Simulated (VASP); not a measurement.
# Shielding tensors and field gradients of ZnF2, part 2 of 5

What are the shielding tensors of ZnF2? The cell is of the rutile type, one of the forms listed for this formula. The start is a cell from a database of measured crystal structures.

VASP 6.6.1, plane waves and PAW; the level of theory is named at each step.

So far. Step 2 (Ground state): The cell has a gap of 3.47 eV on this mesh and a pressure of +6.6 GPa, which holds the misfit of the given cell and coordinates with this functional, and any error of cutoff, mesh and data sets.

**3. Shielding tensors**

This step: chemical shifts by linear response (GIPAW), PBE; plane waves and PAW (Zn, F) (VASP 6.6.1).

LCHIMAG computes the induced currents by linear response. It needs tightly converged orbitals and a cutoff well above the default; LEFG adds the field gradients at no cost.

The input, INCAR:

```
SYSTEM = ZnF2
PREC = Accurate
ENCUT = 560
EDIFF = 1E-09
NELM = 100
ISMEAR = 0
SIGMA = 0.01
LREAL = .FALSE.
ALGO = Normal
GGA = PE
NBANDS = 32
LWAVE = .FALSE.
LCHARG = .FALSE.
KPAR = 2
LCHIMAG = .TRUE.
LEFG = .TRUE.
DQ = 0.001
ICHIBARE = 1
LNMR_SYM_RED = .TRUE.
```

The input, POSCAR:

```
ZnF2
1.0
    4.7048000000      0.0000000000      0.0000000000
    0.0000000000      4.7048000000      0.0000000000
    0.0000000000      0.0000000000      3.1338000000
Zn F
2 4
Direct
    0.5000000000      0.5000000000      0.5000000000
    0.0000000000      0.0000000000      0.0000000000
    0.8024000000      0.1976000000      0.5000000000
    0.6976000000      0.6976000000      0.0000000000
    0.1976000000      0.8024000000      0.5000000000
    0.3024000000      0.3024000000      0.0000000000
```

The input, KPOINTS:

```
Automatic mesh
0
Gamma
6 6 8
0 0 0
```

PAW data sets: Zn and F (PBE family, release 64).

Command:

```
$ mpirun -np 2 vasp_std
```

Log:

```text
[... set-up lines as in an earlier step ...]
 entering main loop
       N       E                     dE             d eps       ncg     rms          rms(c)
DAV:   1     0.615679073673E+03    0.61568E+03   -0.28852E+04  3232   0.235E+03
DAV:   2     0.422150179781E+02   -0.57346E+03   -0.54788E+03  3560   0.552E+02
DAV:   3    -0.245126487978E+02   -0.66728E+02   -0.66328E+02  3744   0.194E+02
DAV:   4    -0.259097535516E+02   -0.13971E+01   -0.13959E+01  3632   0.303E+01
DAV:   5    -0.259218541272E+02   -0.12101E-01   -0.12100E-01  3752   0.274E+00    0.142E+01
DAV:   6    -0.230705641172E+02    0.28513E+01   -0.77299E+00  4984   0.457E+01    0.850E+00
DAV:   7    -0.231900679108E+02   -0.11950E+00   -0.22407E+00  3272   0.105E+01    0.529E+00
DAV:   8    -0.232190805182E+02   -0.29013E-01   -0.67877E-01  5136   0.186E+01    0.191E+00
DAV:   9    -0.231540205037E+02    0.65060E-01   -0.19077E-01  5264   0.142E+01    0.317E-01
DAV:  10    -0.231578333802E+02   -0.38129E-02   -0.67631E-02  4832   0.364E+00    0.250E-01
DAV:  11    -0.231575200518E+02    0.31333E-03   -0.71518E-03  4432   0.142E+00    0.108E-01
DAV:  12    -0.231576321162E+02   -0.11206E-03   -0.19294E-03  3336   0.320E-01    0.456E-02
DAV:  13    -0.231575849587E+02    0.47158E-04   -0.11564E-04  4248   0.275E-01    0.134E-02
DAV:  14    -0.231575837685E+02    0.11901E-05   -0.42805E-05  3912   0.225E-01    0.106E-02
DAV:  15    -0.231575833291E+02    0.43945E-06   -0.21766E-05  4632   0.104E-01    0.435E-03
DAV:  16    -0.231575834053E+02   -0.76197E-07   -0.15933E-06  3832   0.102E-02    0.238E-03
DAV:  17    -0.231575833761E+02    0.29151E-07   -0.48796E-07  3872   0.545E-03    0.253E-04
DAV:  18    -0.231575833885E+02   -0.12338E-07   -0.20046E-08  3496   0.149E-03    0.303E-04
DAV:  19    -0.231575833860E+02    0.24711E-08   -0.60649E-09  3840   0.278E-03    0.149E-04
DAV:  20    -0.231575833852E+02    0.82309E-09   -0.16265E-09  1968   0.302E-04
ion   1
     0.0000000     0.6001274     0.0000000    -0.4309070     0.0000000     0.0000000
     0.0000468     0.6001274     0.0000000    -0.4309069     0.0000000     0.0000000
     0.0000645     0.6001274     0.0000000    -0.4309069     0.0000000     0.0000000
     0.0000888     0.6001273     0.0000000    -0.4309069     0.0000000     0.0000000
     0.0001223     0.6001273     0.0000000    -0.4309069     0.0000000     0.0000000

     0.0000000   -16.3320161     0.0000000     9.0380643     0.0000000     0.0000000
     0.0000468   -16.3315056     0.0000000     9.0377382     0.0000000     0.0000000
     0.0000645   -16.3311969     0.0000000     9.0375417     0.0000000     0.0000000
     0.0000888   -16.3306832     0.0000000     9.0372149     0.0000000     0.0000000
     0.0001223   -16.3298321     0.0000000     9.0366741     0.0000000     0.0000000

ion   2
     0.0000000    -0.6001274     0.0000000    -0.4309070     0.0000000     0.0000000
     0.0000468    -0.6001274     0.0000000    -0.4309069     0.0000000     0.0000000
     0.0000645    -0.6001274     0.0000000    -0.4309069     0.0000000     0.0000000
     0.0000888    -0.6001273     0.0000000    -0.4309069     0.0000000     0.0000000
     0.0001223    -0.6001273     0.0000000    -0.4309069     0.0000000     0.0000000

     0.0000000    16.3320161     0.0000000     9.0380643     0.0000000     0.0000000
     0.0000468    16.3315056     0.0000000     9.0377382     0.0000000     0.0000000
     0.0000645    16.3311969     0.0000000     9.0375417     0.0000000     0.0000000
     0.0000888    16.3306832     0.0000000     9.0372149     0.0000000     0.0000000
     0.0001223    16.3298321     0.0000000     9.0366741     0.0000000     0.0000000

ion   3
     0.0000000    16.7433172     0.0000000    -5.0093488    -0.0000000     0.0000000
     0.0000310    16.7433171     0.0000000    -5.0093488    -0.0000000     0.0000000
     0.0000427    16.7433169     0.0000000    -5.0093487    -0.0000000     0.0000000
     0.0000588    16.7433167     0.0000000    -5.0093487    -0.0000000     0.0000000
     0.0000810    16.7433161     0.0000000    -5.0093485    -0.0000000     0.0000000

     0.0000000    68.6781154     0.0000000   -20.0069597    -0.0000000     0.0000000
     0.0000310    68.6780886     0.0000000   -20.0069519    -0.0000000     0.0000000
     0.0000427    68.6780709     0.0000000   -20.0069468    -0.0000000     0.0000000
     0.0000588    68.6780410     0.0000000   -20.0069382    -0.0000000     0.0000000
     0.0000810    68.6779907     0.0000000   -20.0069237    -0.0000000     0.0000000

ion   4
     0.0000000   -16.7433172     0.0000000    -5.0093488     0.0000000     0.0000000
     0.0000310   -16.7433171     0.0000000    -5.0093488     0.0000000     0.0000000
     0.0000427   -16.7433169     0.0000000    -5.0093487     0.0000000     0.0000000
     0.0000588   -16.7433167     0.0000000    -5.0093487     0.0000000     0.0000000
     0.0000810   -16.7433161     0.0000000    -5.0093485     0.0000000     0.0000000

     0.0000000   -68.6781154     0.0000000   -20.0069597     0.0000000     0.0000000
     0.0000310   -68.6780886     0.0000000   -20.0069519     0.0000000     0.0000000
     0.0000427   -68.6780709     0.0000000   -20.0069468     0.0000000     0.0000000
     0.0000588   -68.6780410     0.0000000   -20.0069382     0.0000000     0.0000000
     0.0000810   -68.6779907     0.0000000   -20.0069237     0.0000000     0.0000000

ion   5
     0.0000000    16.7433172     0.0000000    -5.0093488    -0.0000000     0.0000000
     0.0000310    16.7433171     0.0000000    -5.0093488    -0.0000000     0.0000000
     0.0000427    16.7433169     0.0000000    -5.0093487    -0.0000000     0.0000000
     0.0000588    16.7433167     0.0000000    -5.0093487    -0.0000000     0.0000000
     0.0000810    16.7433161     0.0000000    -5.0093485    -0.0000000     0.0000000

     0.0000000    68.6781154     0.0000000   -20.0069597    -0.0000000     0.0000000
     0.0000310    68.6780886     0.0000000   -20.0069519    -0.0000000     0.0000000
     0.0000427    68.6780709     0.0000000   -20.0069468    -0.0000000     0.0000000
     0.0000588    68.6780410     0.0000000   -20.0069382    -0.0000000     0.0000000
     0.0000810    68.6779907     0.0000000   -20.0069237    -0.0000000     0.0000000

ion   6
     0.0000000   -16.7433172     0.0000000    -5.0093488     0.0000000     0.0000000
     0.0000310   -16.7433171     0.0000000    -5.0093488     0.0000000     0.0000000
     0.0000427   -16.7433169     0.0000000    -5.0093487     0.0000000     0.0000000
     0.0000588   -16.7433167     0.0000000    -5.0093487     0.0000000     0.0000000
     0.0000810   -16.7433161     0.0000000    -5.0093485     0.0000000     0.0000000

[...]
RMM:   8    -0.141723198665E+03   -0.13239E-05   -0.22403E-06  4713   0.327E-03
RMM:   9    -0.141723198803E+03   -0.13785E-06   -0.31691E-07  3799   0.103E-03
RMM:  10    -0.141723198819E+03   -0.16051E-07   -0.26005E-08  2912   0.325E-04
RMM:  11    -0.141723198821E+03   -0.16852E-08   -0.38114E-09  2330   0.134E-04
RMM:  12    -0.141723198821E+03   -0.19614E-09   -0.31057E-10  2004   0.775E-05
BDIR= 3  IDIR= 1  IQ=  0
DAV:   1    -0.711621718300E+03   -0.71162E+03   -0.90830E-11  1840   0.257E-04
DAV:   2    -0.711621718300E+03    0.17508E-10   -0.69662E-11  1784   0.708E-05
       N       E                     dE             d eps       ncg     rms
RMM:   1    -0.137360630665E+03   -0.13736E+03   -0.14285E+02  4909   0.828E+01
RMM:   2    -0.141384328688E+03   -0.40237E+01   -0.15183E+01  5451   0.141E+01
RMM:   3    -0.141698578579E+03   -0.31425E+00   -0.58702E-01  5452   0.257E+00
RMM:   4    -0.141719822544E+03   -0.21244E-01   -0.36495E-02  5616   0.637E-01
RMM:   5    -0.141721216576E+03   -0.13940E-02   -0.29660E-03  5613   0.153E-01
RMM:   6    -0.141721352858E+03   -0.13628E-03   -0.24936E-04  5491   0.407E-02
RMM:   7    -0.141721364563E+03   -0.11706E-04   -0.24476E-05  5128   0.114E-02
RMM:   8    -0.141721365939E+03   -0.13751E-05   -0.23562E-06  4567   0.333E-03
RMM:   9    -0.141721366086E+03   -0.14693E-06   -0.34533E-07  3656   0.105E-03
RMM:  10    -0.141721366102E+03   -0.16608E-07   -0.26381E-08  2753   0.328E-04
RMM:  11    -0.141721366104E+03   -0.17082E-08   -0.38745E-09  2149   0.135E-04
RMM:  12    -0.141721366104E+03   -0.19926E-09   -0.31537E-10  1777   0.777E-05
BDIR= 3  IDIR= 1  IQ=  1
DAV:   1    -0.711622860768E+03   -0.71162E+03   -0.46565E-02  3776   0.130E+00
DAV:   2    -0.711623167419E+03   -0.30665E-03   -0.30665E-03  3424   0.398E-01
DAV:   3    -0.711623168583E+03   -0.11639E-05   -0.11639E-05  3912   0.271E-02
DAV:   4    -0.711623168593E+03   -0.10079E-07   -0.10112E-07  3544   0.217E-03
DAV:   5    -0.711623168593E+03   -0.19793E-09   -0.15229E-09  3008   0.218E-04
       N       E                     dE             d eps       ncg     rms
RMM:   1    -0.137356909245E+03   -0.13736E+03   -0.14279E+02  4906   0.828E+01
RMM:   2    -0.141384425954E+03   -0.40275E+01   -0.15172E+01  5451   0.142E+01
RMM:   3    -0.141696348844E+03   -0.31192E+00   -0.58359E-01  5466   0.257E+00
RMM:   4    -0.141717360430E+03   -0.21012E-01   -0.35913E-02  5660   0.637E-01
RMM:   5    -0.141718741456E+03   -0.13810E-02   -0.29598E-03  5693   0.153E-01
RMM:   6    -0.141718875687E+03   -0.13423E-03   -0.24332E-04  5621   0.403E-02
RMM:   7    -0.141718887143E+03   -0.11456E-04   -0.24252E-05  5315   0.113E-02
RMM:   8    -0.141718888476E+03   -0.13334E-05   -0.22721E-06  4716   0.327E-03
RMM:   9    -0.141718888618E+03   -0.14183E-06   -0.33276E-07  3796   0.103E-03
RMM:  10    -0.141718888634E+03   -0.16107E-07   -0.25586E-08  2903   0.322E-04
RMM:  11    -0.141718888636E+03   -0.16636E-08   -0.37760E-09  2319   0.133E-04
RMM:  12    -0.141718888636E+03   -0.19401E-09   -0.30696E-10  1997   0.774E-05
BDIR= 3  IDIR= 2  IQ= -1
DAV:   1    -0.711620484394E+03   -0.71162E+03   -0.45974E-02  3776   0.130E+00
DAV:   2    -0.711620792975E+03   -0.30858E-03   -0.30858E-03  3464   0.399E-01
DAV:   3    -0.711620794112E+03   -0.11365E-05   -0.11364E-05  3880   0.272E-02
DAV:   4    -0.711620794121E+03   -0.90719E-08   -0.90706E-08  3584   0.211E-03
DAV:   5    -0.711620794121E+03   -0.11630E-09   -0.11933E-09  2864   0.206E-04
       N       E                     dE             d eps       ncg     rms
RMM:   1    -0.137195855454E+03   -0.13720E+03   -0.14100E+02  4982   0.833E+01
RMM:   2    -0.140756582902E+03   -0.35607E+01   -0.12138E+01  5512   0.140E+01
RMM:   3    -0.141059566762E+03   -0.30298E+00   -0.66559E-01  5559   0.258E+00
RMM:   4    -0.141080951484E+03   -0.21385E-01   -0.35734E-02  5722   0.616E-01
RMM:   5    -0.141082202038E+03   -0.12506E-02   -0.29380E-03  5743   0.148E-01
RMM:   6    -0.141082316115E+03   -0.11408E-03   -0.18902E-04  5634   0.368E-02
RMM:   7    -0.141082324518E+03   -0.84039E-05   -0.18773E-05  5344   0.101E-02
RMM:   8    -0.141082325516E+03   -0.99781E-06   -0.16394E-06  4737   0.279E-03
RMM:   9    -0.141082325611E+03   -0.94365E-07   -0.22067E-07  3807   0.861E-04
RMM:  10    -0.141082325623E+03   -0.12148E-07   -0.19712E-08  2893   0.277E-04
RMM:  11    -0.141082325624E+03   -0.12455E-08   -0.29576E-09  2289   0.120E-04
RMM:  12    -0.141082325624E+03   -0.16036E-09   -0.27332E-10  2006   0.743E-05
BDIR= 3  IDIR= 2  IQ=  0
DAV:   1    -0.711621718300E+03   -0.71162E+03   -0.90992E-11  1840   0.257E-04
DAV:   2    -0.711621718300E+03   -0.72987E-10   -0.71668E-11  1784   0.708E-05
       N       E                     dE             d eps       ncg     rms
RMM:   1    -0.137192897733E+03   -0.13719E+03   -0.14096E+02  4981   0.833E+01
RMM:   2    -0.140756298932E+03   -0.35634E+01   -0.12150E+01  5511   0.140E+01
RMM:   3    -0.141059885820E+03   -0.30359E+00   -0.66551E-01  5547   0.258E+00
RMM:   4    -0.141081362055E+03   -0.21476E-01   -0.36032E-02  5685   0.617E-01
RMM:   5    -0.141082616253E+03   -0.12542E-02   -0.29605E-03  5691   0.148E-01
RMM:   6    -0.141082730597E+03   -0.11434E-03   -0.18711E-04  5529   0.366E-02
RMM:   7    -0.141082738938E+03   -0.83405E-05   -0.18364E-05  5189   0.100E-02
RMM:   8    -0.141082739975E+03   -0.10379E-05   -0.17281E-06  4623   0.284E-03
RMM:   9    -0.141082740077E+03   -0.10191E-06   -0.24537E-07  3694   0.881E-04
RMM:  10    -0.141082740090E+03   -0.12645E-07   -0.19873E-08  2780   0.280E-04
RMM:  11    -0.141082740091E+03   -0.12562E-08   -0.30098E-09  2171   0.121E-04
RMM:  12    -0.141082740091E+03   -0.16263E-09   -0.27411E-10  1867   0.745E-05
BDIR= 3  IDIR= 2  IQ=  1
DAV:   1    -0.711622357698E+03   -0.71162E+03   -0.45977E-02  3776   0.130E+00
DAV:   2    -0.711622666121E+03   -0.30842E-03   -0.30842E-03  3464   0.399E-01
DAV:   3    -0.711622667258E+03   -0.11374E-05   -0.11373E-05  3880   0.272E-02
DAV:   4    -0.711622667267E+03   -0.89976E-08   -0.90782E-08  3576   0.212E-03
DAV:   5    -0.711622667268E+03   -0.11926E-09   -0.11888E-09  2872   0.206E-04
       N       E                     dE             d eps       ncg     rms
RMM:   1    -0.137192561575E+03   -0.13719E+03   -0.14095E+02  4981   0.833E+01
RMM:   2    -0.140757179952E+03   -0.35646E+01   -0.12143E+01  5512   0.140E+01
RMM:   3    -0.141059978046E+03   -0.30280E+00   -0.66356E-01  5560   0.258E+00
RMM:   4    -0.141081116799E+03   -0.21139E-01   -0.35357E-02  5720   0.613E-01
RMM:   5    -0.141082349894E+03   -0.12331E-02   -0.28817E-03  5743   0.148E-01
RMM:   6    -0.141082464216E+03   -0.11432E-03   -0.18945E-04  5631   0.369E-02
RMM:   7    -0.141082472804E+03   -0.85883E-05   -0.19213E-05  5345   0.102E-02
RMM:   8    -0.141082473830E+03   -0.10260E-05   -0.16943E-06  4742   0.284E-03
RMM:   9    -0.141082473929E+03   -0.99291E-07   -0.23633E-07  3807   0.874E-04
RMM:  10    -0.141082473942E+03   -0.12408E-07   -0.19605E-08  2905   0.279E-04
RMM:  11    -0.141082473943E+03   -0.12431E-08   -0.29768E-09  2305   0.120E-04
RMM:  12    -0.141082473943E+03   -0.16047E-09   -0.27035E-10  2008   0.739E-05
       N       E                     dE             d eps       ncg     rms
RLQ:   1    -0.820582385513E+01   -0.82058E+01   -0.51912E+01  3805   0.785E+01
RLQ:   2    -0.894331308058E+01   -0.73749E+00   -0.15368E+00  5336   0.383E+00
RLQ:   3    -0.897300581371E+01   -0.29693E-01   -0.49025E-02  5247   0.678E-01
RLQ:   4    -0.897491018075E+01   -0.19044E-02   -0.38803E-03  5361   0.160E-01
RLQ:   5    -0.897506439581E+01   -0.15422E-03   -0.28843E-04  5178   0.417E-02
RLQ:   6    -0.897508029999E+01   -0.15904E-04   -0.30810E-05  4308   0.117E-02
RLQ:   7    -0.897508183249E+01   -0.15325E-05   -0.37737E-06  3730   0.345E-03
RLQ:   8    -0.897508197120E+01   -0.13871E-06   -0.23307E-07  3160   0.941E-04
RLQ:   9    -0.897508198374E+01   -0.12540E-07   -0.29568E-08  2199   0.307E-04
RLQ:  10    -0.897508198509E+01   -0.13485E-08   -0.21694E-09  1629   0.120E-04
RLQ:  11    -0.897508198521E+01   -0.12038E-09   -0.28526E-10  1344   0.735E-05
```

Elapsed: 19 min, on 2 MPI ranks of Intel Xeon Platinum 8259CL at 2.50GHz (Skylake/Cascade Lake), shared host; peak memory 1.3 GiB.

(Continued in part 3 of 5.)

[Lines on the potential files, build, host, timing and source positions are cut from VASP's logs without a mark.]

[Logs are printed without paths, hosts, clocks, repeated set-up lines and the standing remarks that a program may print on its own settings, such as how far it seeks lower states.]

[Hosts, paths, dates, database ids (printed as entryN), source tags and the programs' standing remarks are cut or masked in the printed files.]
